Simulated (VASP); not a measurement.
La₂O₃ (a-type): the bulk modulus from VASP (plane waves, PAW) at several levels of theory. Static lattice, third-order Birch-Murnaghan fit over five volumes.  The measured value holds thermal and zero-point effects that the static calculation lacks.

| level | bulk modulus (GPa) | error against measurement |
|---|---|---|
| LDA | 124 | +9.7 % |
| PBEsol | 117 | +3.5 % |
| revPBE | 103 | -8.7 % |
| RPBE | 101 | -10.4 % |
| AM05 | 113 | +0.3 % |
| PW91 | 110 | -2.4 % |
| PBE-D3 (zero damping) | 112 | -1.1 % |
| PBE-D4 | 113 | +0.1 % |
| optB88-vdW | 115 | +1.3 % |
| optB86b-vdW | 114 | +1.3 % |
| rev-vdW-DF2 | 113 | +0.3 % |
| vdW-DF-cx | 116 | +2.6 % |

Measured: 113 GPa at 300 K (as given by Juan A. Santana et al., The Journal of Chemical Physics (2016), arXiv:1608.06321).

The cell of the LDA run:

```xyz
5
Lattice="1.9422 -3.3640 0.0000 1.9422 3.3640 0.0000 0.0000 0.0000 5.9502" Properties=species:S:1:pos:R:3 pbc="T T T"
La     1.9422     1.1213     1.4511
La     1.9422    -1.1213     4.4991
O      1.9422     3.3640     0.0000
O      1.9422     1.1213     3.8471
O      1.9422    -1.1213     2.1032
```

Only levels that ran to the end are used. Left out are those held back, those with too coarse a band path, GW runs whose mesh misses a band edge, hybrids' fits of cells that aren't cubic and levels without matching references; a question may draw on a part of the rest.

The compound is La2O3 in the a-type structure.
